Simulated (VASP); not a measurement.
# Sn2Pt (Fm-3m) in VASP: a series of runs

Sn2Pt is run at these levels: PBEsol; tasks: single point.

All numbers are computed with VASP 6.6.1; they aren't measurements. Logs are shortened: lines on timing, memory, paths and dates and some standing lists are left out, and cuts for length are marked.

### 1 The cell of the first run

It takes space group Fm-3m (No. 225, cubic). Conventional cell: a = 6.425 Å, b = 6.425 Å, c = 6.425 Å, α = 90.00°, β = 90.00°, γ = 90.00°. Sn (site symmetry -43m) has 4 Pt at 2.78 Å and 6 Sn at 3.21 Å within 3.7 Å. Within 3.7 Å of Pt (site symmetry m-3m) lie 8 Sn at 2.78 Å.

### 2 Single point, PBEsol

The input, INCAR:

```
SYSTEM = Sn2Pt
PREC     = Accurate       ! precision mode
ENCUT    = 500            ! plane-wave cutoff, eV
EDIFF    = 1E-6           ! SCF threshold, eV
ISMEAR   = 1              ! smearing method
SIGMA    = 0.1            ! smearing width, eV
LREAL    = .FALSE.        ! projectors in reciprocal space
LASPH    = .TRUE.         ! aspherical terms in the spheres
NELM     = 120            ! most SCF steps
ALGO     = Normal         ! electronic algorithm
ISIF     = 2              ! what is computed and relaxed
LWAVE    = .FALSE.        ! write WAVECAR
LCHARG   = .FALSE.        ! write CHGCAR
GGA      = PS             ! functional
NBANDS   = 26             ! bands
GGA_COMPAT= .FALSE.
```

The input, KPOINTS:

```
Automatic mesh
0
G
  7 7 7
  0 0 0
```

The input, POSCAR:

```
Sn2Pt
1.0
    4.5431610000      0.0000000000      0.0000000000
    2.2715805000      3.9344928395      0.0000000000
    2.2715805000      1.3114976132      3.7094754231
Sn Pt
2 1
Direct
    0.2500000000      0.2500000000      0.2500000000
    0.7500000000      0.7500000000      0.7500000000
    0.0000000000      0.0000000000      0.0000000000
```

Potentials or basis: VASP PAW PBE potentials, release 64 (Sn_d, Pt).

Started as:

```bash
cat potpaw_PBE.64/Sn_d/POTCAR potpaw_PBE.64/Pt/POTCAR > POTCAR
mpirun -np 1 vasp_std > vasp.out
```

OUTCAR:

```text
SYSTEM = Sn2Pt
   PREC = Accurate
   ENCUT = 500
   EDIFF = 1E-6
   ISMEAR = 1
   LREAL = .FALSE.
   LASPH = .TRUE.
   NELM = 120
   ISIF = 2
   GGA = PS

 ion  position               nearest neighbor table
   1  0.250  0.250  0.250-   3 2.78   3 2.78   3 2.78   3 2.78   2 3.21   2 3.21   2 3.21   2 3.21
                             2 3.21   2 3.21
   2  0.750  0.750  0.750-   3 2.78   3 2.78   3 2.78   3 2.78   1 3.21   1 3.21   1 3.21   1 3.21
                             1 3.21   1 3.21
   3  0.000  0.000  0.000-   2 2.78   1 2.78   2 2.78   1 2.78   2 2.78   2 2.78   1 2.78   1 2.78

  LATTYP: Found a face centered cubic cell.
 ALAT       =     6.4249999023

  Lattice vectors:

 A1 = (   4.5431610000,   0.0000000000,   0.0000000000)
 A2 = (   2.2715805000,   3.9344928395,   0.0000000000)
 A3 = (   2.2715805000,   1.3114976132,   3.7094754231)

Analysis of symmetry for initial positions (statically):
=====================================================================
 Subroutine PRICEL returns:
 Original cell was already a primitive cell.

 Routine SETGRP: Setting up the symmetry group for a
 face centered cubic supercell.

 Subroutine GETGRP returns: Found 48 space group operations
 (whereof 48 operations were pure point group operations)
 out of a pool of 48 trial point group operations.

The static configuration has the point symmetry O_h .

Analysis of symmetry for dynamics (positions and initial velocities):
=====================================================================
 Subroutine PRICEL returns:
 Original cell was already a primitive cell.

 Routine SETGRP: Setting up the symmetry group for a
 face centered cubic supercell.

 Subroutine GETGRP returns: Found 48 space group operations
 (whereof 48 operations were pure point group operations)
 out of a pool of 48 trial point group operations.

The dynamic configuration has the point symmetry O_h .

 Subroutine INISYM returns: Found 48 space group operations
 (whereof 48 operations are pure point group operations),
 and found     1 'primitive' translations

----------------------------------------------------------------------------------------

                                     Primitive cell

  volume of cell :      66.3070

  direct lattice vectors                    reciprocal lattice vectors
     4.543161000  0.000000000  0.000000000     0.220111064 -0.127081182 -0.089859965
     2.271580500  3.934492839  0.000000000     0.000000000  0.254162364 -0.089859965
     2.271580500  1.311497613  3.709475423     0.000000000  0.000000000  0.269579896

  length of vectors
     4.543161000  4.543161000  4.543161000     0.269579896  0.269579896  0.269579896

  position of ions in fractional coordinates (direct lattice)
     0.250000000  0.250000000  0.250000000
     0.750000000  0.750000000  0.750000000
     0.000000000  0.000000000  0.000000000

  ion indices of the primitive-cell ions
   primitive index   ion index
                 1           1
                 2           2
                 3           3

----------------------------------------------------------------------------------------

 KPOINTS: Automatic mesh

Automatic generation of k-mesh.
 Grid dimensions read from file:
 generate k-points for:    7    7    7

 Generating k-lattice:

  Cartesian coordinates                     Fractional coordinates (reciprocal lattice)
     0.031444438 -0.018154455 -0.012837138     0.142857143  0.000000000  0.000000000
     0.000000000  0.036308909 -0.012837138     0.000000000  0.142857143 -0.000000000
     0.000000000  0.000000000  0.038511414     0.000000000  0.000000000  0.142857143

  Length of vectors
     0.038511414  0.038511414  0.038511414

  Shift w.r.t. Gamma in fractional coordinates (k-lattice)
     0.000000000  0.000000000  0.000000000

 Subroutine IBZKPT returns following result:
 ===========================================

 Found     20 irreducible k-points:

 Following reciprocal coordinates:
            Coordinates               Weight
  0.000000  0.000000  0.000000      1.000000
  0.142857 -0.000000 -0.000000      8.000000
  0.285714 -0.000000  0.000000      8.000000
  0.428571 -0.000000  0.000000      8.000000
  0.142857  0.142857 -0.000000      6.000000
  0.285714  0.142857 -0.000000     24.000000
[... 12 lines left out ...]
 -0.428571  0.428571  0.142857     24.000000
 -0.285714  0.428571  0.142857     24.000000
   k-points           NKPTS =     20   k-points in BZ     NKDIM =     20   number of bands    NBANDS=     26
   number of dos      NEDOS =    301   number of ions     NIONS =      3
   total plane-waves  NPLWV =  46656
   dimension x,y,z NGX =    36 NGY =   36 NGZ =   36
   dimension x,y,z NGXF=    72 NGYF=   72 NGZF=   72
   ions per type =               2   1
   NGX,Y,Z   is equivalent  to a cutoff of  13.17, 13.17, 13.17 a.u.
   NGXF,Y,Z  is equivalent  to a cutoff of  26.35, 26.35, 26.35 a.u.
 SYSTEM =  Sn2Pt
   PREC   = accura    normal or accurate (medium, high low for compatibility)
   ISTART =      0    job   : 0-new  1-cont  2-samecut
   ICHARG =      2    charge: 1-file 2-atom 10-const
   ISPIN  =      1    spin polarized calculation?
   LNONCOLLINEAR =      F non collinear calculations
   LSORBIT =      F    spin-orbit coupling
   LASPH  =      T    aspherical Exc in radial PAW
   ENCUT  =  500.0 eV  36.75 Ry    6.06 a.u.   8.28  8.28  8.28*2*pi/ulx,y,z
   NELM   =    120;   NELMIN=  2; NELMDL= -5     # of ELM steps
   EDIFF  = 0.1E-05   stopping-criterion for ELM
   LREAL  =      F    real-space projection
   EDIFFG = 0.1E-04   stopping-criterion for IOM
   NSW    =      0    number of steps for IOM
   IBRION =     -1    ionic relax: 0-MD 1-quasi-New 2-CG
   NFREE  =      0    steps in history (QN), initial steepest desc. (CG)
   ISIF   =      2    stress and relaxation
   ISYM   =      2    0-nonsym 1-usesym 2-fastsym
   POTIM  = 0.5000    time-step for ionic-motion
   TEBEG  =    0.0;   TEEND  =   0.0 temperature during run
   PSTRESS=    0.0 pullay stress
   NELECT =      38.0000    total number of electrons
   NUPDOWN=      -1.0000    fix difference up-down
   EMIN   =  10.00;   EMAX   =-10.00  energy-range for DOS
   EFERMI =   0.00;   METHOD = LEGACY
   ISMEAR =     1;   SIGMA  =   0.10  broadening in eV -4-tet -1-fermi 0-gaus
   EFERMI_NEDOS =   21; number of points for ismear=-14 and -15
   IALGO  =     38    algorithm
   IMIX   =      4    mixing-type and parameters
     AMIX     =   0.40;   BMIX     =  1.00
     AMIX_MAG =   1.60;   BMIX_MAG =  1.00
  volume/ion in A,a.u.               =      22.10       149.15
  Fermi-wavevector in a.u.,A,eV,Ry     =   1.359825  2.569696 25.158846  1.849123
  Thomas-Fermi vector in A             =   2.486539
   LORBIT       =      0    0 simple, 1 ext, 2 COOP (PROOUT), +10 PAW based schemes
   GGA     = PS    functional components
   LHFCALC =     F    Hartree Fock is set to
   AEXX    =    0.0000 exact exchange contribution
   IVDW    =     0    specifies the selected vdW correction
   LEPSILON=     F    determine dielectric tensor
   LRPA    =     F    only Hartree local field effects (RPA)
 non-spin polarized calculation
 Methfessel and Paxton  Order N= 1 SIGMA  =   0.10
  energy-cutoff  :      500.00
  volume of cell :       66.31
 maximum number of plane-waves:      1705
 NGX is ok and might be reduce to    36
   NGX = 17   NGY = 17   NGZ = 17

 number of electron      38.0000013 magnetization

 Free energy of the ion-electron system (eV)
  ---------------------------------------------------
  ext. energy  EPLUGINS =         0.00000000
  ---------------------------------------------------
  free energy    TOTEN  =       -16.86133773 eV

  energy without entropy =      -16.86175191  energy(sigma->0) =      -16.86147579

 E-fermi :   9.5229     XC(G=0): -11.2651

 val. band max:        9.4451579569   @ k =  -0.2857   0.1429  -0.0000
 cond. band min:       9.5499382689   @ k =   0.1429  -0.0000  -0.0000
 fundamental gap:      0.1047803120
 Fermi energy:         9.5229461286

 k-point     1 :       0.0000    0.0000    0.0000
  band No.  band energies     occupation
      1     -12.3809      2.00000
      2     -12.3809      2.00000
      3     -12.2782      2.00000
      4     -12.2782      2.00000
      5     -12.2782      2.00000
      6     -12.1313      2.00000
[... 18 lines left out ...]
     25      13.4334      0.00000
     26      13.4334      0.00000

 k-point     2 :       0.1429   -0.0000   -0.0000
  band No.  band energies     occupation
      1     -12.3630      2.00000
      2     -12.3630      2.00000
      3     -12.2751      2.00000
      4     -12.2706      2.00000
      5     -12.2706      2.00000
      6     -12.1380      2.00000
[... 18 lines left out ...]
     25      14.0605      0.00000
     26      14.0605      0.00000

 k-point     3 :       0.2857   -0.0000    0.0000
  band No.  band energies     occupation
      1     -12.3127      2.00000
      2     -12.3127      2.00000
      3     -12.2610      2.00000
      4     -12.2493      2.00000
      5     -12.2493      2.00000
      6     -12.1572      2.00000
[... 18 lines left out ...]
     25      15.5414      0.00000
     26      15.5414      0.00000

 k-point     4 :       0.4286   -0.0000    0.0000
  band No.  band energies     occupation
      1     -12.2403      2.00000
      2     -12.2403      2.00000
      3     -12.2326      2.00000
      4     -12.2192      2.00000
      5     -12.2192      2.00000
      6     -12.1862      2.00000
[... 18 lines left out ...]
     25      17.1050      0.00000
     26      17.1050      0.00000
[... 380 lines left out ...]
      1     -12.3024      2.00000
      2     -12.2604      2.00000
      3     -12.2449      2.00000
      4     -12.2234      2.00000
      5     -12.2120      2.00000
      6     -12.1890      2.00000
[... 18 lines left out ...]
     25      16.3846      0.00000
     26      18.1693      0.00000

 k-point    19 :      -0.4286    0.4286    0.1429
  band No.  band energies     occupation
      1     -12.3348      2.00000
      2     -12.2880      2.00000
      3     -12.2593      2.00000
      4     -12.2132      2.00000
      5     -12.2044      2.00000
      6     -12.1935      2.00000
[... 18 lines left out ...]
     25      16.9361      0.00000
     26      19.0939      0.00000

 k-point    20 :      -0.2857    0.4286    0.1429
  band No.  band energies     occupation
      1     -12.2982      2.00000
      2     -12.2880      2.00000
      3     -12.2643      2.00000
      4     -12.2372      2.00000
      5     -12.2024      2.00000
      6     -12.1956      2.00000
[... 18 lines left out ...]
     25      17.1506      0.00000
     26      19.0729      0.00000

------------------------ aborting loop because EDIFF is reached ----------------------------------------

  FORCE on cell =-STRESS in cart. coord.  units (eV):
  Direction    XX          YY          ZZ          XY          YZ          ZX
  --------------------------------------------------------------------------------------
  -------------------------------------------------------------------------------------
  Total        0.6520083      0.6520083      0.6520083      0.0000000      0.0000000     -0.0000000
  in kB       15.7544899     15.7544899     15.7544899      0.0000000      0.0000000     -0.0000000
  external PRESSURE =      15.7544899 kB  Pullay stress =       0.0000000 kB

 VOLUME and BASIS-vectors are now :
 -----------------------------------------------------------------------------
  energy-cutoff  :      500.00
  volume of cell :       66.31
      direct lattice vectors                 reciprocal lattice vectors
     4.543161000  0.000000000  0.000000000     0.220111064 -0.127081182 -0.089859965
     2.271580500  3.934492839  0.000000000     0.000000000  0.254162364 -0.089859965
     2.271580500  1.311497613  3.709475423     0.000000000  0.000000000  0.269579896

 POSITION                                       TOTAL-FORCE (eV/Angst)
 -----------------------------------------------------------------------------------
      2.27158      1.31150      0.92737         0.000000     -0.000000      0.000000
      6.81474      3.93449      2.78211        -0.000000      0.000000     -0.000000
      0.00000      0.00000      0.00000         0.000000      0.000000     -0.000000
 -----------------------------------------------------------------------------------
    total drift:                                0.000000      0.000000      0.000000

  FREE ENERGIE OF THE ION-ELECTRON SYSTEM (eV)
  ---------------------------------------------------
  free  energy   TOTEN  =       -16.8613377258 eV

  energy  without entropy=      -16.8617519084  energy(sigma->0) =      -16.86147579
```

Wall time 65 s (1 thread of Intel Xeon 8259CL, shared host); peak memory 0.21 GiB.

Results:

| Item | Value |
| --- | --- |
| Free energy | -16.8613 eV |
| Pressure | 1.6 GPa |
| Band gap on the k mesh | zero (band 19 reaches 11.87 eV, above the bottom of band 20 at 8.43 eV) |

Caveat: the PAW data sets were made with another functional, which shifts forces and pressure a little; spin-orbit coupling is left out, which moves the levels of the heavy elements.

(Continued in part 2 of 2.)
